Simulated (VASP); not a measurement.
Wanted: the native input for a VASP 6.6.1 run.

- Task: relaxation of cell and atoms
- Functional: PBEsol
- Potentials or basis: VASP PAW PBE potentials, release 64 (La, Bi_d, S, O)
- Cutoff: 600 eV
- k mesh: 8 × 8 × 4
- Occupations: gaussian, width 0.03 eV
- Spin: no spin polarisation
- Further INCAR settings: ALGO = Normal; EDIFF = 1e-07; IBRION = 2; EDIFFG = -0.005; NSW = 90; ISIF = 3

The structure of LaBiS2O lies in POSCAR:

```
LaBiS2O                                 
1.0
    4.0028748579     -0.0000000000      0.0000000000
    0.0000000000      4.0028748579      0.0000000000
    0.0000000000      0.0000000000     13.9023694247
  La              Bi              S               O             
     2     2     4     2
Direct
     0.5000000000000000    0.0000000000000000    0.5895179207393607
     0.0000000000000000    0.5000000000000000    0.4104820792606391
     0.0000000000000000    0.5000000000000000    0.8701491796848815
     0.5000000000000000    0.0000000000000000    0.1298508203151186
     0.5000000000000000    0.0000000000000000    0.8930636254303878
     0.0000000000000000    0.5000000000000000    0.1069363745696123
     0.0000000000000000    0.5000000000000000    0.6904460649148588
     0.5000000000000000    0.0000000000000000    0.3095539350851414
     0.0000000000000000    0.0000000000000000    0.5000000000000000
     0.5000000000000000    0.5000000000000000    0.5000000000000000
```

The cell is a database's computed one.

These files were run (other wordings do the same):

INCAR

```
PREC     = Accurate       # precision mode
ENCUT    = 600            # plane-wave cutoff, eV
EDIFF    = 1E-7           # SCF threshold, eV
ISMEAR   = 0              # smearing method
SIGMA    = 0.03           # smearing width, eV
LREAL    = F              # projectors in reciprocal space
LASPH    = T              # aspherical terms in the spheres
NELM     = 80             # most SCF steps
ALGO     = Normal         # electronic algorithm
ISIF     = 3              # what is computed and relaxed
LWAVE    = F              # write WAVECAR
LCHARG   = F              # write CHGCAR
GGA      = PS             # functional
IBRION   = 2              # ionic algorithm
NSW      = 90             # ionic steps
EDIFFG   = -0.005         # ionic threshold
KPAR     = 2
```

KPOINTS

```
Automatic mesh
0
Gamma
  8 8 4
```

Potentials or basis: VASP PAW PBE potentials, release 64 (La, Bi_d, S, O).

The run is started by

```console
$ cat potpaw_PBE.64/La/POTCAR potpaw_PBE.64/Bi_d/POTCAR potpaw_PBE.64/S/POTCAR potpaw_PBE.64/O/POTCAR > POTCAR
$ mpirun -np 2 vasp_std > vasp.out
```

Results of the run:

| Property | Result |
| --- | --- |
| Relaxed volume | 22.28 Å³/atom |
| Relaxed cell | a = 4.002 Å, b = 4.002 Å, c = 13.909 Å, α = 90.00°, β = 90.00°, γ = 90.00° |
| Space group after relaxing (to 0.05 Å) | P4/nmm (No. 129) |
| Energy gained by relaxing | 0.0 meV/atom |
| Ionic steps | 8 |
| Pressure after relaxing | 0.0 GPa |
| Largest force after relaxing | 0.003 eV/Å |
| Band gap on the k mesh | 0.83 eV, direct |

Caveat: the PAW data sets were made with another functional, which shifts forces and pressure a little; spin-orbit coupling is left out, which as a rule narrows the gap of such compounds by several tenths of an eV.

It took 21 min on 2 MPI ranks on Intel(R) Xeon(R) 6975P-C (Granite Rapids), on a shared host, peak memory 0.8 GiB a rank.
